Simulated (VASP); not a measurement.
**GaAs: relaxation of the atoms with PBEsol**

GaAs, a slab with vacuum:

```xyz
6
Lattice="4.0010 0.0000 0.0000 -2.0005 3.4650 0.0000 0.0000 0.0000 24.3503" Properties=species:S:1:pos:R:3 pbc="T T T"
As    0.0000    0.0000    8.5000
As    0.0000    2.3100   11.7668
As    2.0005    1.1550   15.0336
Ga    0.0000    2.3100    9.3167
Ga    2.0005    1.1550   12.5835
Ga    0.0000    0.0000   15.8503
```

- Program: VASP 6.6.1
- Task: relaxation of the atoms
- Functional: PBEsol
- Potentials or basis: VASP PAW PBE potentials, release 64 (As, Ga_d)
- Cutoff: 520 eV
- k mesh: 9 × 9 × 1
- Occupations: gaussian, width 0.05 eV
- Spin: no spin polarisation
- Dipole correction: yes
- Atoms held fixed (from 0): [0, 3, 1]
- Further INCAR settings: ALGO = Normal; EDIFF = 1e-07; IBRION = 2; EDIFFG = -0.03; NSW = 90

```yaml
Energy_gained_by_relaxing: 7.7 meV/atom
Ionic_steps: 3
Band_gap_on_the_k_mesh: zero (bands 27 and 28 overlap by 0.21 eV)
```

The path:
| step | energy change (eV) | largest force on free atoms (eV/Å) | pressure (GPa) |
| --- | --- | --- | --- |
| 1 | 0.0000 | 0.8070 | 0.06 |
| 2 | -0.0377 | 0.3301 | 0.08 |
| 3 | -0.0464 | 0.0222 | 0.12 |

Final structure:
```cif
data_structure
_symmetry_space_group_name_H-M 'P 1'
_symmetry_Int_Tables_number 1
_cell_length_a 4.0010
_cell_length_b 4.0010
_cell_length_c 24.3503
_cell_angle_alpha 90.000
_cell_angle_beta 90.000
_cell_angle_gamma 120.000
_cell_volume 337.58
loop_
_atom_site_label
_atom_site_type_symbol
_atom_site_fract_x
_atom_site_fract_y
_atom_site_fract_z
_atom_site_occupancy
As1 As 0.00000 0.00000 0.34907 1
As2 As 0.33333 0.66667 0.48323 1
As3 As 0.66667 0.33333 0.62031 1
Ga1 Ga 0.33333 0.66667 0.38261 1
Ga2 Ga 0.66667 0.33333 0.51456 1
Ga3 Ga 0.00000 0.00000 0.64976 1
```

Levels at points of the mesh, in eV from the Fermi level:
```csv
k point,band 24,band 25,band 26,band 27,band 28,band 29,band 30,band 31
"(0.00, 0.00, 0.00)",-0.98,-0.98,0.16,0.21,0.21,0.75,1.30,1.90
```

It took 23 min on 1 thread of Intel Xeon 8259CL, with other jobs on the host, peak memory 0.52 GiB.

Caveat: the PAW data sets were made with another functional, which shifts forces and pressure a little.
